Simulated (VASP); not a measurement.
# EuAl4 (I4/mmm) in VASP: single point with LDA+U

Aim: the single point of EuAl4 with LDA+U.

All numbers are computed with VASP 6.6.1; they aren't measurements. Logs are shortened: lines on timing, memory, paths and dates and some standing lists are left out, and cuts for length are marked.

**1. The cell of the first run**

Symmetry: I4/mmm, No. 139, tetragonal system. The conventional cell has a = 4.336 Å, b = 4.336 Å, c = 11.192 Å, α = 90.00°, β = 90.00°, γ = 90.00°. Eu (site symmetry 4/mmm) has 18 Al at 3.32 to 4.32 Å and 4 Eu at 4.34 Å within 4.4 Å. Within 3.6 Å of Al (site symmetry -4m2) lie 8 Al at 2.65 to 3.07 Å and 4 Eu at 3.54 Å. Al (site symmetry 4mm) has 5 Al at 2.56 to 2.65 Å and 4 Eu at 3.32 Å within 3.4 Å.

**2. Single point, LDA+U, collinear spin, ferromagnetic start**

Contents of INCAR:

```
SYSTEM = EuAl4
PREC = Accurate ; ENCUT = 520
EDIFF = 1E-7 ; ISMEAR = -1
SIGMA = 0.1 ; LREAL = .False.
LASPH = .True. ; NELM = 150
ALGO = Normal ; ISIF = 2
LWAVE = .False. ; LCHARG = .False.
ISPIN = 2 ; MAGMOM = 7.66 7.66 -0.01 -0.01 -0.01 -0.01 -0.01 -0.01 -0.01 -0.01
LORBIT = 11 ; LMAXMIX = 6
LDAU = .True. ; LDAUTYPE = 2
LDAUL = 3 -1 ; LDAUU = 9.6 0
LDAUJ = 0 0 ; LDAUPRINT = 1
GGA = CA ; NBANDS = 44
KPAR = 4
```

Contents of KPOINTS:

```
Automatic mesh
0
Gamma
  7 7 4
  0 0 0
```

Contents of POSCAR:

```
EuAl4
1.0
    4.3358721000      0.0000000000      0.0000000000
   -2.1679360500      2.1679360500      5.5959607600
    0.0000000000     -8.6717442000      0.0000000000
Eu Al
2 8
Direct
    0.0000000000      0.0000000000      0.5000000000
    0.0000000000      0.0000000000      0.0000000000
    0.2500000000      0.5000000000      0.3750000000
    0.2500000000      0.5000000000      0.8750000000
    0.7500000000      0.5000000000      0.6250000000
    0.7500000000      0.5000000000      0.1250000000
    0.6142181400      0.2284362800      0.8071090700
    0.6142181400      0.2284362800      0.3071090700
    0.3857818600      0.7715637200      0.6928909300
    0.3857818600      0.7715637200      0.1928909300
```

Potentials or basis: VASP PAW PBE potentials, release 64 (Eu, Al).

The run is started by

```sh
> cat potpaw_PBE.64/Eu/POTCAR potpaw_PBE.64/Al/POTCAR > POTCAR
> mpirun -np 4 vasp_std > vasp.out
```

OUTCAR:

```text
SYSTEM = EuAl4
   PREC = Accurate
   ENCUT = 520
   EDIFF = 1E-7
   ISMEAR = -1
   LREAL = .False.
   LASPH = .True.
   NELM = 150
   ISIF = 2
   ISPIN = 2
   LORBIT = 11
   GGA = CA

 ion  position               nearest neighbor table
   1  0.000  0.000  0.500-   8 3.32   8 3.32   9 3.32   9 3.32   7 3.32  10 3.32   7 3.32  10 3.32

   2  0.000  0.000  0.000-   7 3.32   7 3.32  10 3.32  10 3.32   9 3.32   8 3.32   9 3.32   8 3.32

   3  0.250  0.500  0.375-   9 2.65   8 2.65   8 2.65  10 2.65   5 3.07   5 3.07   6 3.07   6 3.07
[... 7 lines left out ...]
   7  0.614  0.228  0.807-   9 2.56   6 2.65   4 2.65   4 2.65   5 2.65   2 3.32   2 3.32   1 3.32
                             1 3.32
   8  0.614  0.228  0.307-  10 2.56   5 2.65   3 2.65   3 2.65   6 2.65   1 3.32   1 3.32   2 3.32
                             2 3.32
   9  0.386  0.772  0.693-   7 2.56   3 2.65   5 2.65   5 2.65   4 2.65   1 3.32   1 3.32   2 3.32
                             2 3.32
  10  0.386  0.772  0.193-   8 2.56   4 2.65   6 2.65   6 2.65   3 2.65   2 3.32   2 3.32   1 3.32
                             1 3.32

  LATTYP: Found a base centered monoclinic cell.
 ALAT       =    12.0024536732
 B/A-ratio  =     0.3612488095
 C/A-ratio  =     0.7224976189
 COS(beta)  =    -0.3612488095

  Lattice vectors:

 A1 = (   2.1679360500,   2.1679360500,   5.5959607600)
 A2 = (  -2.1679360500,   2.1679360500,   5.5959607600)
 A3 = (   0.0000000000,  -8.6717442000,   0.0000000000)

Analysis of symmetry for initial positions (statically):
=====================================================================
 Subroutine PRICEL returns following result:

  LATTYP: Found a body centered tetragonal cell.
 ALAT       =     4.3358721000
 C/A-ratio  =     2.5812388516
[... 12 lines left out ...]
 Subroutine GETGRP returns: Found  4 space group operations
 (whereof  4 operations were pure point group operations)
 out of a pool of  4 trial point group operations.

The static configuration has the point symmetry C_2h.

Analysis of symmetry for dynamics (positions and initial velocities):
=====================================================================
 Subroutine PRICEL returns following result:
[... 273 lines left out ...]

 number of electron      58.0000000 magnetization      14.1415177

 Free energy of the ion-electron system (eV)
  ---------------------------------------------------
  ext. energy  EPLUGINS =         0.00000000
  ---------------------------------------------------
  free energy    TOTEN  =       -56.80272730 eV

  energy without entropy =      -56.70304123  energy(sigma->0) =      -56.75288426

 E-fermi :   5.4787     XC(G=0):  -9.9866

 val. band max:        5.4733612950   @ k =   0.4286   0.0000   0.2500
 cond. band min:       5.4799648556   @ k =   0.0000   0.2857   0.5000
 fundamental gap:      0.0066035606
 Fermi energy:         5.4787156330

 spin component 1

 k-point     1 :       0.0000    0.0000    0.0000
  band No.  band energies     occupation
      1     -34.3332      1.00000
      2     -34.3299      1.00000
      3     -13.5885      1.00000
      4     -13.5465      1.00000
      5     -13.5339      1.00000
      6     -13.4613      1.00000
[... 2105 lines left out ...]
     40      10.7240      0.00000
     41      10.8829      0.00000

 [... further k-points ...]

 [bands above 41 left out]

------------------------ aborting loop because EDIFF is reached ----------------------------------------

  FORCE on cell =-STRESS in cart. coord.  units (eV):
  Direction    XX          YY          ZZ          XY          YZ          ZX
  --------------------------------------------------------------------------------------
  -------------------------------------------------------------------------------------
  Total       -1.1366995     -1.3709628     -1.4556385      0.0000000      0.0117384      0.0000000
  in kB       -8.6556294    -10.4394752    -11.0842553      0.0000000      0.0893844      0.0000000
  external PRESSURE =     -10.0597866 kB  Pullay stress =       0.0000000 kB

 VOLUME and BASIS-vectors are now :
 -----------------------------------------------------------------------------
  energy-cutoff  :      520.00
  volume of cell :      210.41
      direct lattice vectors                 reciprocal lattice vectors
     4.335872100  0.000000000  0.000000000     0.230634109  0.000000000  0.089350162
    -2.167936050  2.167936050  5.595960760     0.000000000  0.000000000  0.178700324
     0.000000000 -8.671744200  0.000000000     0.000000000 -0.115317055  0.044675081

 POSITION                                       TOTAL-FORCE (eV/Angst)
 -----------------------------------------------------------------------------------
      0.00000     -4.33587      0.00000        -0.000000     -0.000000      0.000000
      0.00000      0.00000      0.00000         0.000000     -0.000000      0.000000
      0.00000     -2.16794      2.79798        -0.000000     -0.003824     -0.002388
      0.00000     -6.50381      2.79798        -0.000000     -0.003824     -0.002388
      2.16794     -4.33587      2.79798         0.000000      0.003824      0.002388
      2.16794      0.00000      2.79798         0.000000      0.003824      0.002388
      2.16794     -6.50381      1.27832        -0.000000     -0.001666      0.020714
      2.16794     -2.16794      1.27832        -0.000000     -0.001666      0.020714
      0.00000     -4.33587      4.31764        -0.000000      0.001666     -0.020714
      0.00000      0.00000      4.31764        -0.000000      0.001666     -0.020714
 -----------------------------------------------------------------------------------
    total drift:                               -0.000000     -0.000000      0.000000

  FREE ENERGIE OF THE ION-ELECTRON SYSTEM (eV)
  ---------------------------------------------------
  free  energy   TOTEN  =       -56.8027272981 eV

  energy  without entropy=      -56.7030412279  energy(sigma->0) =      -56.75288426

 total charge

# of ion       s       p       d       f       tot
--------------------------------------------------
    1        2.026   5.704   0.324   6.836  14.891
    2        2.026   5.704   0.324   6.836  14.891
    3        0.420   0.368   0.000   0.000   0.787
    4        0.420   0.368   0.000   0.000   0.787
    5        0.420   0.368   0.000   0.000   0.787
    6        0.420   0.368   0.000   0.000   0.787
    7        0.425   0.411   0.000   0.000   0.836
    8        0.425   0.411   0.000   0.000   0.836
    9        0.425   0.411   0.000   0.000   0.836
   10        0.425   0.411   0.000   0.000   0.836
--------------------------------------------------
tot          7.432  14.523   0.648  13.673  36.276

 magnetization (x)

# of ion       s       p       d       f       tot
--------------------------------------------------
    1       -0.008  -0.088   0.061   6.827   6.791
    2       -0.008  -0.088   0.061   6.827   6.791
    3       -0.004  -0.004   0.000   0.000  -0.008
    4       -0.004  -0.004   0.000   0.000  -0.008
    5       -0.004  -0.004   0.000   0.000  -0.008
    6       -0.004  -0.004   0.000   0.000  -0.008
    7       -0.003  -0.004   0.000   0.000  -0.006
    8       -0.003  -0.004   0.000   0.000  -0.006
    9       -0.003  -0.004   0.000   0.000  -0.006
   10       -0.003  -0.004   0.000   0.000  -0.006
--------------------------------------------------
tot         -0.043  -0.208   0.122  13.654  13.524
```

OSZICAR:

```text
N       E                     dE             d eps       ncg     rms          rms(c)
DAV:   1     0.465860510476E+03    0.46586E+03   -0.19279E+04 14092   0.409E+03
DAV:   2     0.792586153814E+02   -0.38660E+03   -0.33161E+03 16280   0.510E+02
DAV:   3    -0.282740039525E+02   -0.10753E+03   -0.10427E+03 15608   0.220E+02
[... 10 lines left out ...]
DAV:  14    -0.568027153277E+02   -0.40240E-04   -0.32020E-04 21120   0.819E-02    0.142E-01
DAV:  15    -0.568027241213E+02   -0.87937E-05   -0.69121E-05 20520   0.385E-02    0.776E-02
DAV:  16    -0.568027261667E+02   -0.20454E-05   -0.20731E-05 20648   0.319E-02    0.233E-02
DAV:  17    -0.568027271115E+02   -0.94480E-06   -0.55346E-06 17336   0.235E-02    0.287E-02
DAV:  18    -0.568027272603E+02   -0.14878E-06   -0.16500E-06 16120   0.775E-03    0.188E-02
DAV:  19    -0.568027272981E+02   -0.37821E-07   -0.48464E-07 11408   0.484E-03
   1 F= -.56802727E+02 E0= -.56752884E+02  d E =-.996861E-01  mag=    14.1415
```

Wall time 7.1 min (4 MPI ranks of Intel Xeon Platinum 8488C (Sapphire Rapids), shared host); peak memory 0.85 GiB.

What came out:

```
Free energy                                           : -56.8027 eV
Pressure                                              : -1.0 GPa
Largest force                                         : 0.021 eV/Å
Net moment                                            : 14.14 μB per cell
Site moments                                          : Eu +6.79; Al -0.01 μB
Valence electrons inside the program's atomic spheres : Eu 14.89; Al 0.79, 0.84 (each value once)
```

Forces in eV/Å, atoms in the order of the input:
```
Eu   0.000  0.000  0.000
Eu   0.000  0.000  0.000
Al   0.000 -0.004 -0.002
Al   0.000 -0.004 -0.002
Al   0.000  0.004  0.002
Al   0.000  0.004  0.002
Al   0.000 -0.002  0.021
Al   0.000 -0.002  0.021
Al   0.000  0.002 -0.021
Al   0.000  0.002 -0.021
```

Levels at points of the mesh, in eV from the Fermi level:
Spin up:
```csv
k point,band 33,band 34,band 35,band 36,band 37,band 38,band 39,band 40
"(0.00, 0.00, 0.00)",-1.04,-0.66,-0.61,-0.45,-0.25,0.61,0.62,0.62
"(0.00, 0.00, 0.50)",-1.81,-1.81,-0.20,-0.20,-0.15,-0.15,1.39,1.39
```
Spin down:
```
           k point  band 19  band 20  band 21  band 22  band 23  band 24  band 25  band 26
(0.00, 0.00, 0.00)    -1.20    -0.69    -0.38    -0.33    -0.19     0.64     0.64     0.73
(0.00, 0.00, 0.50)    -1.70    -1.70    -0.11    -0.11    -0.08    -0.08     1.53     1.53
```

Eigenvalues of the final occupation matrices:
| site | spin | trace | eigenvalues |
| --- | --- | --- | --- |
| site 1 f | 1 | 6.84 | 0.97 0.98 0.98 0.98 0.98 0.98 0.98 |
| site 1 f | 2 | 0.00 | 0.00 0.00 0.00 0.00 0.00 0.00 0.00 |
| site 2 f | 1 | 6.84 | 0.97 0.98 0.98 0.98 0.98 0.98 0.98 |
| site 2 f | 2 | 0.00 | 0.00 0.00 0.00 0.00 0.00 0.00 0.00 |

Caveat: the PAW data sets were made with another functional, which shifts forces and pressure a little; spin-orbit coupling is left out, which moves the levels of the heavy elements.
